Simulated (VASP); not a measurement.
Here is a VASP 6.6.1 calculation.

Contents of INCAR:

```
PREC = Accurate ; ENCUT = 520
EDIFF = 1E-7 ; ISMEAR = 0
SIGMA = 0.1 ; LREAL = False
LASPH = True ; NELM = 60
ALGO = Fast ; ISIF = 2
LWAVE = False ; LCHARG = True
GGA = PE ; LELF = True
LVHAR = True ; NBANDS = 46
```

The input KPOINTS:

```
Automatic mesh
0
Gamma
  3 3 3
```

POSCAR

```
NaB2Pt6
1.0
    2.7455460000      4.7554220000      0.0000000000
   -2.7455460000      4.7554220000      0.0000000000
    0.0000000000      0.0000000000      5.4485260000
B Pt Na
2 6 1
Direct
    0.3359452433      0.3300061696      0.4970744381
    0.6692784646      0.6633397552      0.4970744381
    0.5026123093      0.4966725071      0.2419615874
    0.5026123374     -0.0033271005      0.2419615874
    0.0026116859      0.4966733407      0.2419615874
    0.0026119169      0.4966724789      0.7605392725
    0.5026120502     -0.0033270235      0.7605394560
    0.5026130095      0.4966713863      0.7605394560
    0.0026138713     -0.0033288446     -0.2568793835
```

Potentials or basis: VASP PAW PBE potentials, release 64 (B, Pt, Na_pv).

Run with:

```console
$ cat potpaw_PBE.64/B/POTCAR potpaw_PBE.64/Pt/POTCAR potpaw_PBE.64/Na_pv/POTCAR > POTCAR
$ mpirun -np 1 vasp_std > vasp.out
```

(1) Estimate the largest force.

(2) Predict the band gap on the k mesh.

(3) Predict the pressure.

Answers

(1) 0.034 eV/Å.

(2) none (metal or under the smearing width).

(3) 6.4 GPa.

Caveat: the k mesh is coarse (spacing up to 0.44 Å⁻¹), so the values aren't converged.

Run time: the PBE single point behind this (9 atoms in its input) took 35 s on one MPI rank of Intel Xeon 6975P-C (Granite Rapids). The host was shared with other jobs.
